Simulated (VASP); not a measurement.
# RbCl: NMR shieldings, part 2 of 2

What are the shielding tensors of RbCl? The cell is of the CsCl type, one of the forms listed for this formula, which need not be the common one. The start is a cell from a database of measured crystal structures.

VASP 6.6.1, plane waves and PAW; the level of theory is named at each step.

So far. Step 2 (Ground state): The cell has a gap of 5.37 eV on this mesh. Spin-orbit coupling is left out, which can shift or reorder these edges.

### Step 3. Shielding tensors

This step: chemical shifts by linear response (GIPAW), LDA; plane waves and PAW (Rb_sv, Cl) (VASP 6.6.1).

LCHIMAG computes the induced currents by linear response. It needs tightly converged orbitals and a cutoff well above the default; LEFG adds the field gradients at no cost.

Input file INCAR:

```
SYSTEM = RbCl
PREC = Accurate
ENCUT = 370
EDIFF = 1E-09
NELM = 100
ISMEAR = 0
SIGMA = 0.01
LREAL = .FALSE.
ALGO = Normal
GGA = CA
NBANDS = 14
LWAVE = .FALSE.
LCHARG = .FALSE.
KPAR = 4
LCHIMAG = .TRUE.
LEFG = .TRUE.
DQ = 0.001
ICHIBARE = 1
LNMR_SYM_RED = .TRUE.
```

Input file POSCAR:

```
RbCl
1.0
    3.7400000000      0.0000000000      0.0000000000
    0.0000000000      3.7400000000      0.0000000000
    0.0000000000      0.0000000000      3.7400000000
Rb Cl
1 1
Direct
    0.0000000000      0.0000000000      0.0000000000
    0.5000000000      0.5000000000      0.5000000000
```

Input file KPOINTS:

```
Automatic mesh
0
Gamma
6 6 6
0 0 0
```

Potentials, in the order of the species: Rb_sv and Cl (LDA family, release 64).

Launch:

```
> mpirun -np 4 vasp_std
```

Log:

```text
[banner, memory and clock lines left out]
running    4 mpi-ranks, on    1 nodes
 distrk:  each k-point on    1 cores,    4 groups
 distr:  one band on    1 cores,    1 groups

 POSCAR found type information on POSCAR RbCl
 POSCAR found :  2 types and       2 ions
 LDA part: xc-table for (Slater(with rela. corr.)+CA(PZ))
 , standard interpolation
 POSCAR, INCAR and KPOINTS ok, starting setup
 FFT: planning ... GRIDC
 FFT: planning ... GRID_SOFT
 FFT: planning ... GRID
 WAVECAR not read
 entering main loop
       N       E                     dE             d eps       ncg     rms          rms(c)
DAV:   1     0.645163058058E+02    0.64516E+02   -0.59820E+03   560   0.783E+02
DAV:   2    -0.394360578174E+01   -0.68460E+02   -0.64032E+02   814   0.166E+02
DAV:   3    -0.750653236341E+01   -0.35629E+01   -0.35456E+01   770   0.366E+01
DAV:   4    -0.757444474962E+01   -0.67912E-01   -0.67901E-01   750   0.547E+00
DAV:   5    -0.757556872581E+01   -0.11240E-02   -0.11240E-02   786   0.496E-01    0.389E+00
DAV:   6    -0.730003903927E+01    0.27553E+00   -0.29463E-01   656   0.357E+00    0.301E+00
DAV:   7    -0.726114391090E+01    0.38895E-01   -0.79021E-02   686   0.194E+00    0.155E+00
DAV:   8    -0.725708320548E+01    0.40607E-02   -0.12911E-02   738   0.690E-01    0.138E-01
DAV:   9    -0.725687060492E+01    0.21260E-03   -0.49771E-04   688   0.149E-01    0.830E-02
DAV:  10    -0.725687680631E+01   -0.62014E-05   -0.11074E-04   682   0.720E-02    0.149E-02
DAV:  11    -0.725687767201E+01   -0.86571E-06   -0.28805E-06   712   0.113E-02    0.726E-03
DAV:  12    -0.725687762322E+01    0.48797E-07   -0.11543E-06   678   0.808E-03    0.894E-04
DAV:  13    -0.725687762587E+01   -0.26496E-08   -0.12160E-07   692   0.256E-03    0.533E-04
DAV:  14    -0.725687762662E+01   -0.75033E-09   -0.35700E-09   642   0.480E-04
ion   1
     0.0000000     0.0000000     0.0000000    -0.0000000    -0.0000000     0.0000000
     0.0000512     0.0000000     0.0000000    -0.0000000    -0.0000000     0.0000000
     0.0000705     0.0000000     0.0000000    -0.0000000    -0.0000000     0.0000000
     0.0000971     0.0000000     0.0000000    -0.0000000    -0.0000000     0.0000000
     0.0001337     0.0000000     0.0000000    -0.0000000    -0.0000000     0.0000000

     0.0000000     0.0000000     0.0000000    -0.0000000    -0.0000000     0.0000000
     0.0000512     0.0000000     0.0000000    -0.0000000    -0.0000000     0.0000000
     0.0000705     0.0000000     0.0000000    -0.0000000    -0.0000000     0.0000000
     0.0000971     0.0000000     0.0000000    -0.0000000    -0.0000000     0.0000000
     0.0001337     0.0000000     0.0000000    -0.0000000    -0.0000000     0.0000000

ion   2
     0.0000000    -0.0000000    -0.0000000    -0.0000000     0.0000000     0.0000000
     0.0000382    -0.0000000    -0.0000000    -0.0000000     0.0000000     0.0000000
     0.0000526    -0.0000000    -0.0000000    -0.0000000     0.0000000     0.0000000
     0.0000724    -0.0000000    -0.0000000    -0.0000000     0.0000000     0.0000000
     0.0000997    -0.0000000    -0.0000000    -0.0000000     0.0000000     0.0000000

     0.0000000    -0.0000000    -0.0000000    -0.0000000     0.0000000     0.0000000
     0.0000382    -0.0000000    -0.0000000    -0.0000000     0.0000000     0.0000000
     0.0000526    -0.0000000    -0.0000000    -0.0000000     0.0000000     0.0000000
     0.0000724    -0.0000000    -0.0000000    -0.0000000     0.0000000     0.0000000
     0.0000997    -0.0000000    -0.0000000    -0.0000000     0.0000000     0.0000000

   1 F= -.72568776E+01 E0= -.72568776E+01  d E =-.505442E-45
DAV:   1    -0.130911893207E+03   -0.13091E+03    0.00000E+00     0   0.000E+00
DAV:   2    -0.130911893207E+03    0.00000E+00    0.00000E+00     0   0.000E+00
BDIR= 1  IDIR= 2  IQ= -1
DAV:   1    -0.261805360801E+03   -0.26181E+03   -0.76200E-03   668   0.672E-01
DAV:   2    -0.261805480565E+03   -0.11976E-03   -0.11976E-03   682   0.203E-01
DAV:   3    -0.261805483489E+03   -0.29238E-05   -0.29238E-05   856   0.239E-02
DAV:   4    -0.261805483498E+03   -0.91565E-08   -0.91532E-08   694   0.147E-03
DAV:   5    -0.261805483498E+03   -0.41155E-10   -0.10062E-09   608   0.118E-04
       N       E                     dE             d eps       ncg     rms
RMM:   1    -0.608561642570E+02   -0.60856E+02   -0.11134E+02  1021   0.456E+01
RMM:   2    -0.623773850826E+02   -0.15212E+01   -0.49498E+00  1122   0.661E+00
RMM:   3    -0.624381104178E+02   -0.60725E-01   -0.13817E-01  1109   0.897E-01
RMM:   4    -0.624408338303E+02   -0.27234E-02   -0.63388E-03  1127   0.166E-01
RMM:   5    -0.624409646631E+02   -0.13083E-03   -0.27147E-04  1157   0.339E-02
RMM:   6    -0.624409684295E+02   -0.37664E-05   -0.13951E-05  1136   0.593E-03
RMM:   7    -0.624409686266E+02   -0.19701E-06   -0.32255E-07  1020   0.107E-03
RMM:   8    -0.624409686383E+02   -0.11726E-07   -0.45855E-08   775   0.220E-04
RMM:   9    -0.624409686388E+02   -0.51698E-09   -0.73967E-10   632   0.688E-05
BDIR= 1  IDIR= 2  IQ=  0
DAV:   1    -0.261823835238E+03   -0.26182E+03   -0.46630E-10   364   0.166E-04
DAV:   2    -0.261823835239E+03   -0.32571E-10   -0.60911E-11   280   0.574E-05
       N       E                     dE             d eps       ncg     rms
RMM:   1    -0.608867112547E+02   -0.60887E+02   -0.11151E+02  1021   0.456E+01
RMM:   2    -0.624102569362E+02   -0.15235E+01   -0.49488E+00  1121   0.662E+00
RMM:   3    -0.624707919983E+02   -0.60535E-01   -0.13749E-01  1095   0.896E-01
RMM:   4    -0.624734935770E+02   -0.27016E-02   -0.63032E-03  1111   0.165E-01
RMM:   5    -0.624736229050E+02   -0.12933E-03   -0.26843E-04  1104   0.335E-02
RMM:   6    -0.624736266417E+02   -0.37367E-05   -0.13798E-05  1079   0.589E-03
RMM:   7    -0.624736268361E+02   -0.19443E-06   -0.32369E-07   939   0.107E-03
RMM:   8    -0.624736268476E+02   -0.11454E-07   -0.44608E-08   703   0.219E-04
RMM:   9    -0.624736268481E+02   -0.51032E-09   -0.73840E-10   572   0.691E-05
BDIR= 1  IDIR= 2  IQ=  1
DAV:   1    -0.261841994077E+03   -0.26184E+03   -0.76183E-03   662   0.672E-01
DAV:   2    -0.261842114662E+03   -0.12058E-03   -0.12058E-03   688   0.203E-01
DAV:   3    -0.261842117639E+03   -0.29770E-05   -0.29769E-05   850   0.241E-02
DAV:   4    -0.261842117648E+03   -0.91974E-08   -0.92570E-08   700   0.147E-03
DAV:   5    -0.261842117648E+03   -0.12892E-09   -0.10030E-09   616   0.118E-04
       N       E                     dE             d eps       ncg     rms
RMM:   1    -0.609165948833E+02   -0.60917E+02   -0.11168E+02  1020   0.456E+01
RMM:   2    -0.624424465511E+02   -0.15259E+01   -0.49477E+00  1119   0.662E+00
RMM:   3    -0.625027912221E+02   -0.60345E-01   -0.13680E-01  1109   0.895E-01
[...]
RMM:   9    -0.505106137475E+02   -0.20539E-09   -0.44113E-10   731   0.557E-05
       N       E                     dE             d eps       ncg     rms
RLQ:   1    -0.722091840509E-01   -0.72209E-01   -0.10593E-01   905   0.240E+00
RLQ:   2    -0.738217472710E-01   -0.16126E-02   -0.38728E-03  1093   0.237E-01
RLQ:   3    -0.738696978103E-01   -0.47951E-04   -0.11135E-04  1069   0.367E-02
RLQ:   4    -0.738722340728E-01   -0.25363E-05   -0.71928E-06  1062   0.740E-03
RLQ:   5    -0.738723322160E-01   -0.98143E-07   -0.11780E-07   967   0.114E-03
RLQ:   6    -0.738723346396E-01   -0.24236E-08   -0.10050E-08   809   0.227E-04
RLQ:   7    -0.738723347452E-01   -0.10559E-09   -0.12396E-10   586   0.508E-05
BDIR= 3  IDIR= 1  IQ= -1
DAV:   1    -0.261806385449E+03   -0.26181E+03   -0.87141E-03   674   0.667E-01
DAV:   2    -0.261806516830E+03   -0.13138E-03   -0.13138E-03   732   0.197E-01
DAV:   3    -0.261806519829E+03   -0.29990E-05   -0.29990E-05   794   0.232E-02
DAV:   4    -0.261806519845E+03   -0.15449E-07   -0.15429E-07   750   0.186E-03
DAV:   5    -0.261806519845E+03   -0.20191E-09   -0.18187E-09   624   0.145E-04
       N       E                     dE             d eps       ncg     rms
RMM:   1    -0.536814485544E+02   -0.53681E+02   -0.84606E+01  1061   0.447E+01
RMM:   2    -0.551222614577E+02   -0.14408E+01   -0.55667E+00  1182   0.691E+00
RMM:   3    -0.551710100791E+02   -0.48749E-01   -0.96374E-02  1154   0.962E-01
RMM:   4    -0.551732297573E+02   -0.22197E-02   -0.61712E-03  1204   0.191E-01
RMM:   5    -0.551733246864E+02   -0.94929E-04   -0.13244E-04  1208   0.363E-02
RMM:   6    -0.551733286681E+02   -0.39817E-05   -0.16762E-05  1211   0.755E-03
RMM:   7    -0.551733288599E+02   -0.19181E-06   -0.28089E-07  1131   0.125E-03
RMM:   8    -0.551733288665E+02   -0.66186E-08   -0.20486E-08   896   0.229E-04
RMM:   9    -0.551733288669E+02   -0.36593E-09   -0.72782E-10   721   0.678E-05
BDIR= 3  IDIR= 1  IQ=  0
DAV:   1    -0.261823835238E+03   -0.26182E+03   -0.46629E-10   364   0.166E-04
DAV:   2    -0.261823835239E+03   -0.63324E-10   -0.58929E-11   280   0.574E-05
       N       E                     dE             d eps       ncg     rms
RMM:   1    -0.536782341422E+02   -0.53678E+02   -0.84595E+01  1061   0.447E+01
RMM:   2    -0.551161379450E+02   -0.14379E+01   -0.55487E+00  1182   0.691E+00
RMM:   3    -0.551645334862E+02   -0.48396E-01   -0.95355E-02  1134   0.959E-01
RMM:   4    -0.551667246782E+02   -0.21912E-02   -0.60947E-03  1173   0.190E-01
RMM:   5    -0.551668175624E+02   -0.92884E-04   -0.12880E-04  1155   0.355E-02
RMM:   6    -0.551668214038E+02   -0.38415E-05   -0.16146E-05  1148   0.724E-03
RMM:   7    -0.551668215798E+02   -0.17592E-06   -0.22983E-07  1057   0.116E-03
RMM:   8    -0.551668215857E+02   -0.59414E-08   -0.19147E-08   844   0.225E-04
RMM:   9    -0.551668215860E+02   -0.34520E-09   -0.67908E-10   679   0.678E-05
BDIR= 3  IDIR= 1  IQ=  1
DAV:   1    -0.261840581515E+03   -0.26184E+03   -0.87143E-03   668   0.667E-01
DAV:   2    -0.261840713747E+03   -0.13223E-03   -0.13223E-03   744   0.197E-01
DAV:   3    -0.261840716807E+03   -0.30599E-05   -0.30599E-05   788   0.233E-02
DAV:   4    -0.261840716823E+03   -0.15563E-07   -0.15541E-07   756   0.186E-03
DAV:   5    -0.261840716823E+03   -0.18292E-09   -0.18097E-09   626   0.145E-04
       N       E                     dE             d eps       ncg     rms
RMM:   1    -0.536744440536E+02   -0.53674E+02   -0.84583E+01  1059   0.447E+01
RMM:   2    -0.551093901803E+02   -0.14349E+01   -0.55305E+00  1183   0.690E+00
RMM:   3    -0.551573883079E+02   -0.47998E-01   -0.93857E-02  1153   0.957E-01
RMM:   4    -0.551595999365E+02   -0.22116E-02   -0.61943E-03  1207   0.191E-01
RMM:   5    -0.551596945251E+02   -0.94589E-04   -0.12721E-04  1204   0.361E-02
RMM:   6    -0.551596984694E+02   -0.39443E-05   -0.16751E-05  1211   0.757E-03
RMM:   7    -0.551596986559E+02   -0.18642E-06   -0.26733E-07  1132   0.124E-03
RMM:   8    -0.551596986621E+02   -0.62515E-08   -0.19455E-08   899   0.226E-04
RMM:   9    -0.551596986624E+02   -0.33350E-09   -0.62499E-10   720   0.666E-05
BDIR= 3  IDIR= 2  IQ= -1
DAV:   1    -0.261805360801E+03   -0.26181E+03   -0.76200E-03   668   0.672E-01
DAV:   2    -0.261805480565E+03   -0.11976E-03   -0.11976E-03   682   0.203E-01
DAV:   3    -0.261805483489E+03   -0.29239E-05   -0.29238E-05   856   0.239E-02
DAV:   4    -0.261805483498E+03   -0.91550E-08   -0.91532E-08   694   0.147E-03
DAV:   5    -0.261805483498E+03   -0.59003E-10   -0.10056E-09   608   0.118E-04
       N       E                     dE             d eps       ncg     rms
RMM:   1    -0.491398244464E+02   -0.49140E+02   -0.72563E+01  1026   0.442E+01
RMM:   2    -0.504577214118E+02   -0.13179E+01   -0.52297E+00  1176   0.656E+00
RMM:   3    -0.505017927004E+02   -0.44071E-01   -0.85551E-02  1162   0.974E-01
RMM:   4    -0.505038550380E+02   -0.20623E-02   -0.53714E-03  1222   0.188E-01
RMM:   5    -0.505039306475E+02   -0.75610E-04   -0.92422E-05  1216   0.311E-02
RMM:   6    -0.505039336961E+02   -0.30486E-05   -0.12737E-05  1217   0.670E-03
RMM:   7    -0.505039338297E+02   -0.13354E-06   -0.17114E-07  1151   0.952E-04
RMM:   8    -0.505039338336E+02   -0.39462E-08   -0.12504E-08   891   0.180E-04
RMM:   9    -0.505039338338E+02   -0.20653E-09   -0.44600E-10   736   0.555E-05
BDIR= 3  IDIR= 2  IQ=  0
DAV:   1    -0.261823835238E+03   -0.26182E+03   -0.46564E-10   364   0.166E-04
DAV:   2    -0.261823835238E+03   -0.77705E-10   -0.59181E-11   280   0.574E-05
       N       E                     dE             d eps       ncg     rms
RMM:   1    -0.491532554373E+02   -0.49153E+02   -0.72652E+01  1026   0.442E+01
RMM:   2    -0.504755877213E+02   -0.13223E+01   -0.52467E+00  1174   0.657E+00
RMM:   3    -0.505195726290E+02   -0.43985E-01   -0.85202E-02  1141   0.972E-01
RMM:   4    -0.505216229562E+02   -0.20503E-02   -0.53466E-03  1185   0.187E-01
RMM:   5    -0.505216976818E+02   -0.74726E-04   -0.89166E-05  1144   0.304E-02
RMM:   6    -0.505217006306E+02   -0.29488E-05   -0.12376E-05  1144   0.653E-03
RMM:   7    -0.505217007587E+02   -0.12805E-06   -0.16710E-07  1045   0.946E-04
RMM:   8    -0.505217007626E+02   -0.38791E-08   -0.12204E-08   831   0.178E-04
RMM:   9    -0.505217007628E+02   -0.20345E-09   -0.44447E-10   678   0.566E-05
BDIR= 3  IDIR= 2  IQ=  1
DAV:   1    -0.261841994077E+03   -0.26184E+03   -0.76183E-03   662   0.672E-01
DAV:   2    -0.261842114662E+03   -0.12058E-03   -0.12058E-03   688   0.203E-01
DAV:   3    -0.261842117639E+03   -0.29769E-05   -0.29769E-05   850   0.241E-02
DAV:   4    -0.261842117648E+03   -0.92882E-08   -0.92570E-08   700   0.147E-03
DAV:   5    -0.261842117648E+03   -0.79012E-10   -0.10047E-09   616   0.118E-04
       N       E                     dE             d eps       ncg     rms
RMM:   1    -0.491661876978E+02   -0.49166E+02   -0.72741E+01  1025   0.442E+01
RMM:   2    -0.504929072677E+02   -0.13267E+01   -0.52633E+00  1174   0.657E+00
RMM:   3    -0.505368096103E+02   -0.43902E-01   -0.84868E-02  1162   0.972E-01
RMM:   4    -0.505388499920E+02   -0.20404E-02   -0.53296E-03  1220   0.187E-01
RMM:   5    -0.505389247552E+02   -0.74763E-04   -0.90492E-05  1211   0.309E-02
RMM:   6    -0.505389277612E+02   -0.30060E-05   -0.12572E-05  1218   0.670E-03
RMM:   7    -0.505389278911E+02   -0.12990E-06   -0.16760E-07  1151   0.954E-04
RMM:   8    -0.505389278949E+02   -0.38180E-08   -0.12173E-08   898   0.179E-04
RMM:   9    -0.505389278951E+02   -0.20249E-09   -0.42749E-10   741   0.560E-05
       N       E                     dE             d eps       ncg     rms
RLQ:   1    -0.717189420859E-01   -0.71719E-01   -0.97424E-02   881   0.225E+00
RLQ:   2    -0.734503007070E-01   -0.17314E-02   -0.45799E-03  1059   0.246E-01
RLQ:   3    -0.735051722339E-01   -0.54872E-04   -0.11975E-04  1043   0.369E-02
RLQ:   4    -0.735075085172E-01   -0.23363E-05   -0.59727E-06  1004   0.684E-03
RLQ:   5    -0.735076089257E-01   -0.10041E-06   -0.19128E-07   928   0.117E-03
RLQ:   6    -0.735076120379E-01   -0.31122E-08   -0.94187E-09   815   0.223E-04
RLQ:   7    -0.735076121432E-01   -0.10531E-09   -0.13913E-10   591   0.512E-05
```

Wall time 63 s (4 MPI ranks of AMD EPYC 7R43, shared host); peak memory 0.55 GiB.

OUTCAR, selected parts (step 3):

```text
The static configuration has the point symmetry O_h .

 Found     20 irreducible k-points:

   k-points           NKPTS =     20   k-points in BZ     NKDIM =     20   number of bands    NBANDS=     14

   ENCUT  =  370.0 eV  27.19 Ry    5.21 a.u.   5.87  5.87  5.87*2*pi/ulx,y,z

   NELECT =      16.0000    total number of electrons

  Total        0.3802101      0.3802101      0.3802101     -0.0000000     -0.0000000     -0.0000000
  in kB       11.6444618     11.6444618     11.6444618     -0.0000000     -0.0000000     -0.0000000
  external PRESSURE =      11.6444618 kB  Pullay stress =       0.0000000 kB

  energy-cutoff  :      370.00
  volume of cell :       52.31
      direct lattice vectors                 reciprocal lattice vectors
     3.740000000  0.000000000  0.000000000     0.267379679  0.000000000  0.000000000
     0.000000000  3.740000000  0.000000000     0.000000000  0.267379679  0.000000000
     0.000000000  0.000000000  3.740000000     0.000000000  0.000000000  0.267379679

 Electric field gradients after diagonalization (V/A^2)
 (convention: |V_zz| > |V_xx| > |V_yy|)
----------------------------------------------------------------------
 ion       V_xx      V_yy      V_zz     asymmetry (V_yy - V_xx)/ V_zz
----------------------------------------------------------------------
   1       0.000     0.000    -0.000       0.139
   2       0.000     0.000     0.000      -0.522
----------------------------------------------------------------------

  ORBITAL MAGNETIC SUSCEPTIBILITY, excluding core contribution
 -------------------------------------------------------------
  Approximate magnetic susceptibility, pGv (10^-6 cm^3/mole)
     1        -41.896432         -0.000000          0.000000
     2          0.000000        -41.896432         -0.000000
     3          0.000000         -0.000000        -41.896432
 -------------------------------------------------------------
  Approximate magnetic susceptibility, vGv (10^-6 cm^3/mole)
     1        -35.580333          0.000000         -0.000000
     2         -0.000000        -35.580333          0.000000
     3          0.000000          0.000000        -35.580333

  CSA tensor (J. Mason, Solid State Nucl. Magn. Reson. 2, 285 (1993))
  for chemical shielding  (including the isotropic core contribution)

  BDIR labels direction of applied magnetic field (i.e. B0)
  For BDIR==1, B0 along x-axis, etc.
  Induced field listed along cartesian directions for each BDIR
 ------------------------------------------------------------------------------------------
                 EXCLUDING G=0 CONTRIBUTION              INCLUDING G=0 CONTRIBUTION
 ------------------------------------------------------------------------------------------
  ion  BDIR            X           Y           Z                X           Y           Z
          (   iso_shield        span        skew ) (   iso_shield        span        skew )
 ------------------------------------------------------------------------------------------
    1     1    2920.2640     -0.0000      0.0000        2933.0603     -0.0000      0.0000
          2       0.0000   2920.2640      0.0000           0.0000   2933.0603      0.0000
          3      -0.0000     -0.0000   2920.2640          -0.0000     -0.0000   2933.0603
          (    2920.2640      0.0000      0.0000 ) (    2933.0603      0.0000      0.0000 )

    2     1     738.6729      0.0000     -0.0000         751.4692      0.0000     -0.0000
          2       0.0000    738.6729     -0.0000           0.0000    751.4692     -0.0000
          3       0.0000      0.0000    738.6729           0.0000      0.0000    751.4692
          (     738.6729      0.0000      0.0000 ) (     751.4692      0.0000      0.0000 )
 ------------------------------------------------------------------------------------------

[... 5 parts as in an earlier step ...]

[... 2 further parts left out ...]
```

Numbers from this step:

```yaml
free_energy_toten: -7.257 eV
fermi_energy: -0.088 eV
pressure: 1.164 GPa
gap_on_the_k_mesh: 5.316 eV
least_direct_gap_on_the_k_mesh: 5.377 eV
```

Valence and core; the G = 0 term is that of a spherical sample. NMR shielding, by row:

| atom | isotropic shielding (ppm) | span (ppm) | skew | isotropic shielding without the G = 0 term (ppm) |
| --- | --- | --- | --- | --- |
| Rb1 | 2933 | 0 | - | 2920 |
| Cl2 | 751.5 | 0 | - | 738.7 |

Ordered as |Vzz| ≥ |Vxx| ≥ |Vyy|, the program's way. Electric field gradients, by row:

| atom | Vxx (V/Å²) | Vyy (V/Å²) | Vzz (V/Å²) | asymmetry |
| --- | --- | --- | --- | --- |
| Rb1 | 0 | 0 | 0 | - |
| Cl2 | 0 | 0 | 0 | - |

### Step 4. Outcome

| Property | Result |
| --- | --- |
| Rb, isotropic shielding | 2933.1 ppm |
| Cl, isotropic shielding | 751.5 ppm |

In words: At LDA the isotropic shieldings are Rb 2933.1 ppm; Cl 751.5 ppm. In the first shielding run all tensors are isotropic to 0.5 ppm, as the cubic site symmetry asks. In the undistorted cell the field gradients vanish by symmetry; what its table shows is numerical noise. Shifts were not obtained, since a shift is the shielding of a reference compound, computed alike, less these values. The G = 0 term is the part set by the sample's shape, taken here for a sphere. Spin-orbit effects on the shifts of and near heavy atoms are left out. No finer mesh was run, so convergence in it isn't shown. VASP's guide advises NLSPLINE for shieldings, which this input doesn't set; the effect wasn't tested. The cell is of the CsCl type, one of the forms listed for this formula, which need not be the common one.

[Lines on the potential files, build, host, timing and source positions are cut from VASP's logs without a mark.]

[Logs are printed without paths, hosts, clocks, repeated set-up lines and the standing remarks that a program may print on its own settings, such as how far it seeks lower states.]

[Hosts, paths, dates, database ids (printed as entryN), source tags and the programs' standing remarks are cut or masked in the printed files.]
